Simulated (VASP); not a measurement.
# CaIr2 (Fd-3m) in VASP: notebook

The runs below take CaIr2 through single point, with PBEsol.

Program: VASP 6.6.1. These are calculated values, not measurements. Logs are shortened: lines on timing, memory, paths and dates and some standing lists are left out, and cuts for length are marked.

## Step 1: The cell of the first run

Symmetry: Fd-3m, No. 227, cubic system. The conventional cell has a = 7.172 Å, b = 7.172 Å, c = 7.172 Å, α = 90.00°, β = 90.00°, γ = 90.00°. Ca (site symmetry -43m) has 12 Ir at 2.97 Å and 4 Ca at 3.11 Å within 3.9 Å. Within 3.3 Å of Ir (site symmetry -3m) lie 6 Ir at 2.54 Å and 6 Ca at 2.97 Å.

## Step 2: Single point, PBEsol (15.37 Å³/atom)

The input, INCAR:

```
SYSTEM = CaIr2
PREC = Accurate
ENCUT = 520
EDIFF = 1E-6
ISMEAR = 0
SIGMA = 0.1
LREAL = .FALSE.
LASPH = .TRUE.
NELM = 60
ALGO = Normal
ISIF = 2
LWAVE = .FALSE.
LCHARG = .FALSE.
GGA = PS
NBANDS = 37
```

The input, KPOINTS:

```
Automatic mesh
0
G
  8 8 8
  0 0 0
```

The input, POSCAR:

```
CaIr2
1.0
    0.0000000000      3.5862103927      3.5862103927
    3.5862103927      0.0000000000      3.5862103927
    3.5862103927      3.5862103927      0.0000000000
Ca Ir
2 4
Direct
    0.2500000000      0.2500000000      0.2500000000
    0.0000000000      0.0000000000      0.0000000000
    0.6250000000      0.6250000000      0.6250000000
    0.1250000000      0.6250000000      0.6250000000
    0.6250000000      0.1250000000      0.6250000000
    0.6250000000      0.6250000000      0.1250000000
```

Potentials or basis: VASP PAW PBE potentials, release 64 (Ca_sv, Ir).

Run with:

```
$ cat potpaw_PBE.64/Ca_sv/POTCAR potpaw_PBE.64/Ir/POTCAR > POTCAR
$ mpirun -np 1 vasp_std > vasp.out
```

OUTCAR:

```text
SYSTEM = CaIr2
   PREC = Accurate
   ENCUT = 520
   EDIFF = 1E-6
   ISMEAR = 0
   LREAL = .FALSE.
   LASPH = .TRUE.
   NELM = 60
   ISIF = 2
   GGA = PS

 ion  position               nearest neighbor table
   1  0.250  0.250  0.250-   4 2.97   5 2.97   6 2.97   3 2.97   4 2.97   5 2.97   3 2.97   4 2.97
                             6 2.97   3 2.97   5 2.97   6 2.97   2 3.11   2 3.11   2 3.11   2 3.11
   2  0.000  0.000  0.000-   3 2.97   5 2.97   6 2.97   3 2.97   4 2.97   6 2.97   3 2.97   4 2.97
                             5 2.97   4 2.97   5 2.97   6 2.97   1 3.11   1 3.11   1 3.11   1 3.11
   3  0.625  0.625  0.625-   4 2.54   5 2.54   6 2.54   6 2.54   5 2.54   4 2.54   2 2.97   1 2.97
                             2 2.97   1 2.97   2 2.97   1 2.97
   4  0.125  0.625  0.625-   3 2.54   6 2.54   5 2.54   3 2.54   5 2.54   6 2.54   1 2.97   2 2.97
                             1 2.97   2 2.97   1 2.97   2 2.97
   5  0.625  0.125  0.625-   3 2.54   6 2.54   3 2.54   4 2.54   6 2.54   4 2.54   1 2.97   1 2.97
                             2 2.97   1 2.97   2 2.97   2 2.97
   6  0.625  0.625  0.125-   3 2.54   3 2.54   4 2.54   5 2.54   5 2.54   4 2.54   1 2.97   2 2.97
                             2 2.97   1 2.97   2 2.97   1 2.97

  LATTYP: Found a face centered cubic cell.
 ALAT       =     7.1724207854

  Lattice vectors:

 A1 = (   0.0000000000,   3.5862103927,   3.5862103927)
 A2 = (   3.5862103927,   0.0000000000,   3.5862103927)
 A3 = (   3.5862103927,   3.5862103927,   0.0000000000)

Analysis of symmetry for initial positions (statically):
=====================================================================
 Subroutine PRICEL returns:
 Original cell was already a primitive cell.

 Routine SETGRP: Setting up the symmetry group for a
 face centered cubic supercell.

 Subroutine GETGRP returns: Found 48 space group operations
 (whereof 24 operations were pure point group operations)
 out of a pool of 48 trial point group operations.

The static configuration has the point symmetry T_d .
 The point group associated with its full space group is O_h .

Analysis of symmetry for dynamics (positions and initial velocities):
=====================================================================
 Subroutine PRICEL returns:
 Original cell was already a primitive cell.

 Routine SETGRP: Setting up the symmetry group for a
 face centered cubic supercell.

 Subroutine GETGRP returns: Found 48 space group operations
 (whereof 24 operations were pure point group operations)
 out of a pool of 48 trial point group operations.

The dynamic configuration has the point symmetry T_d .
 The point group associated with its full space group is O_h .

 Subroutine INISYM returns: Found 48 space group operations
 (whereof 24 operations are pure point group operations),
 and found     1 'primitive' translations
[... 106 lines left out ...]
   NSW    =      0    number of steps for IOM
   IBRION =     -1    ionic relax: 0-MD 1-quasi-New 2-CG
   NFREE  =      0    steps in history (QN), initial steepest desc. (CG)
   ISIF   =      2    stress and relaxation
   ISYM   =      2    0-nonsym 1-usesym 2-fastsym
   POTIM  = 0.5000    time-step for ionic-motion
   TEBEG  =    0.0;   TEEND  =   0.0 temperature during run
   PSTRESS=    0.0 pullay stress
   NELECT =      56.0000    total number of electrons
   NUPDOWN=      -1.0000    fix difference up-down
   EMIN   =  10.00;   EMAX   =-10.00  energy-range for DOS
   EFERMI =   0.00;   METHOD = LEGACY
   ISMEAR =     0;   SIGMA  =   0.10  broadening in eV -4-tet -1-fermi 0-gaus
   EFERMI_NEDOS =   21; number of points for ismear=-14 and -15
   IALGO  =     38    algorithm
   IMIX   =      4    mixing-type and parameters
     AMIX     =   0.40;   BMIX     =  1.00
     AMIX_MAG =   1.60;   BMIX_MAG =  1.00
  volume/ion in A,a.u.               =      15.37       103.75
  Fermi-wavevector in a.u.,A,eV,Ry     =   1.386197  2.619533 26.144182  1.921543
  Thomas-Fermi vector in A             =   2.510536
   LORBIT       =      0    0 simple, 1 ext, 2 COOP (PROOUT), +10 PAW based schemes
   GGA     = PS    functional components
   LHFCALC =     F    Hartree Fock is set to
   AEXX    =    0.0000 exact exchange contribution
   IVDW    =     0    specifies the selected vdW correction
   LEPSILON=     F    determine dielectric tensor
   LRPA    =     F    only Hartree local field effects (RPA)
 non-spin polarized calculation
 Gauss-broadening in eV      SIGMA  =   0.10
  energy-cutoff  :      520.00
  volume of cell :       92.24
 maximum number of plane-waves:      2509
 NGX is ok and might be reduce to    40
   NGX = 19   NGY = 19   NGZ = 19

 number of electron      55.9999997 magnetization

 Free energy of the ion-electron system (eV)
  ---------------------------------------------------
  ext. energy  EPLUGINS =         0.00000000
  ---------------------------------------------------
  free energy    TOTEN  =       -44.90548240 eV

  energy without entropy =      -44.88295201  energy(sigma->0) =      -44.89421721

 E-fermi :   8.0677     XC(G=0): -12.8864

 val. band max:        8.0401458086   @ k =  -0.3750   0.3750   0.0000
 cond. band min:       8.0757669257   @ k =   0.5000   0.0000   0.0000
 fundamental gap:      0.0356211171
 Fermi energy:         8.0677450305

 k-point     1 :       0.0000    0.0000    0.0000
  band No.  band energies     occupation
      1     -31.1298      2.00000
      2     -30.9531      2.00000
      3     -12.5329      2.00000
      4     -12.5329      2.00000
      5     -12.5329      2.00000
      6     -12.1432      2.00000
[... 949 lines left out ...]
     36      12.5240      0.00000
     37      13.2236      0.00000

 [... further k-points ...]
[... 5 lines left out ...]
  --------------------------------------------------------------------------------------
  -------------------------------------------------------------------------------------
  Total       18.9663734     18.9663734     18.9663734     -0.0000000     -0.0000000      0.0000000
  in kB      329.4257845    329.4257845    329.4257845     -0.0000000     -0.0000000      0.0000000
  external PRESSURE =     329.4257845 kB  Pullay stress =       0.0000000 kB

 VOLUME and BASIS-vectors are now :
 -----------------------------------------------------------------------------
  energy-cutoff  :      520.00
  volume of cell :       92.24
      direct lattice vectors                 reciprocal lattice vectors
     0.000000000  3.586210393  3.586210393    -0.139422941  0.139422941  0.139422941
     3.586210393  0.000000000  3.586210393     0.139422941 -0.139422941  0.139422941
     3.586210393  3.586210393  0.000000000     0.139422941  0.139422941 -0.139422941

 POSITION                                       TOTAL-FORCE (eV/Angst)
 -----------------------------------------------------------------------------------
      1.79311      1.79311      1.79311        -0.000000     -0.000000      0.000000
      0.00000      0.00000      0.00000         0.000000     -0.000000     -0.000000
      4.48276      4.48276      4.48276        -0.000000      0.000000      0.000000
      4.48276      2.68966      2.68966        -0.000000      0.000000      0.000000
      2.68966      4.48276      2.68966        -0.000000      0.000000      0.000000
      2.68966      2.68966      4.48276        -0.000000      0.000000      0.000000
 -----------------------------------------------------------------------------------
    total drift:                                0.000000      0.000000      0.000000

  FREE ENERGIE OF THE ION-ELECTRON SYSTEM (eV)
  ---------------------------------------------------
  free  energy   TOTEN  =       -44.9054824045 eV

  energy  without entropy=      -44.8829520060  energy(sigma->0) =      -44.89421721
```

OSZICAR:

```text
N       E                     dE             d eps       ncg     rms          rms(c)
DAV:   1     0.612687188881E+03    0.61269E+03   -0.26331E+04  2146   0.156E+03
DAV:   2    -0.562933129413E+01   -0.61832E+03   -0.59772E+03  2146   0.485E+02
DAV:   3    -0.468772677356E+02   -0.41248E+02   -0.39217E+02  3247   0.119E+02
DAV:   4    -0.498519681317E+02   -0.29747E+01   -0.29500E+01  3436   0.265E+01
DAV:   5    -0.499016551013E+02   -0.49687E-01   -0.49627E-01  3140   0.305E+00    0.343E+01
DAV:   6    -0.456673404728E+02    0.42343E+01   -0.32418E+01  2995   0.363E+01    0.109E+01
DAV:   7    -0.450669937569E+02    0.60035E+00   -0.31825E+00  2867   0.129E+01    0.699E+00
DAV:   8    -0.449317924896E+02    0.13520E+00   -0.48346E-01  3220   0.441E+00    0.141E+00
DAV:   9    -0.449060474613E+02    0.25745E-01   -0.13183E-01  3190   0.259E+00    0.309E-01
DAV:  10    -0.449055195137E+02    0.52795E-03   -0.41983E-03  2677   0.448E-01    0.115E-01
DAV:  11    -0.449054805815E+02    0.38932E-04   -0.54352E-04  3337   0.151E-01    0.208E-02
DAV:  12    -0.449054824926E+02   -0.19111E-05   -0.40790E-05  2733   0.440E-02    0.118E-02
DAV:  13    -0.449054824045E+02    0.88094E-07   -0.53882E-06  3051   0.106E-02
   1 F= -.44905482E+02 E0= -.44894217E+02  d E =-.225304E-01
```

It took 2.1 min on 1 thread of Intel Xeon Platinum 8259CL at 2.50GHz (Skylake/Cascade Lake), shared host; peak memory 0.27 GiB.

What came out:

```
Free energy            : -44.9055 eV
Pressure               : 32.9 GPa
Band gap on the k mesh : zero (bands 28 and 29 overlap by 1.15 eV)
```

Caveat: the cell stands under pressure; the PAW data sets were made with another functional, which shifts forces and pressure a little; spin-orbit coupling is left out, which moves the levels of the heavy elements.

## Step 3: Single point, PBEsol (15.90 Å³/atom)

This run uses another cell than the first one, of 15.90 Å³/atom.

The input, INCAR:

```
SYSTEM = CaIr2
  ALGO = Fast
  EDIFF = 1E-6
  ENCUT = 520
  GGA = PS
  ISIF = 2
  ISMEAR = 0
  LASPH = .TRUE.
  LCHARG = .FALSE.
  LREAL = .FALSE.
  LWAVE = .FALSE.
  NBANDS = 37
  NELM = 100
  PREC = Accurate
  SIGMA = 0.1
```

The input, KPOINTS:

```
k-points
0
G
  8 8 8
  0 0 0
```

POSCAR, as its differences from that of step 2:

```diff
@@ -2,5 +2,5 @@
 1.0
-    0.0000000000      3.5862103927      3.5862103927
-    3.5862103927      0.0000000000      3.5862103927
-    3.5862103927      3.5862103927      0.0000000000
+    0.0000000000      3.6265082645      3.6265082645
+    3.6265082645      0.0000000000      3.6265082645
+    3.6265082645      3.6265082645      0.0000000000
 Ca Ir
```

Potentials or basis: VASP PAW PBE potentials, release 64 (Ca_sv, Ir).

Run with:

```
$ cat potpaw_PBE.64/Ca_sv/POTCAR potpaw_PBE.64/Ir/POTCAR > POTCAR
$ mpirun -np 1 vasp_std > vasp.out
```

It took 4.1 min on 1 thread of Intel Xeon Platinum 8259CL at 2.50GHz (Skylake/Cascade Lake), shared host; peak memory 0.29 GiB.

It converged, with:

- Free energy: -45.4494 eV
- Pressure: 22.6 GPa
- Band gap on the k mesh: zero (bands 28 and 29 overlap by 1.16 eV)

Levels at points of the mesh, in eV from the Fermi level:
```csv
k point,band 26,band 27,band 28,band 29,band 30,band 31
"(0.00, 0.00, 0.00)",-0.21,0.94,0.94,1.02,1.02,1.02
"(0.50, 0.00, 0.00)",-0.52,-0.44,0.01,0.01,2.03,2.55
"(0.50, 0.50, 0.00)",-2.16,-0.41,-0.41,-0.22,-0.22,1.85
```

Caveat: the cell stands under pressure; the PAW data sets were made with another functional, which shifts forces and pressure a little; spin-orbit coupling is left out, which moves the levels of the heavy elements.
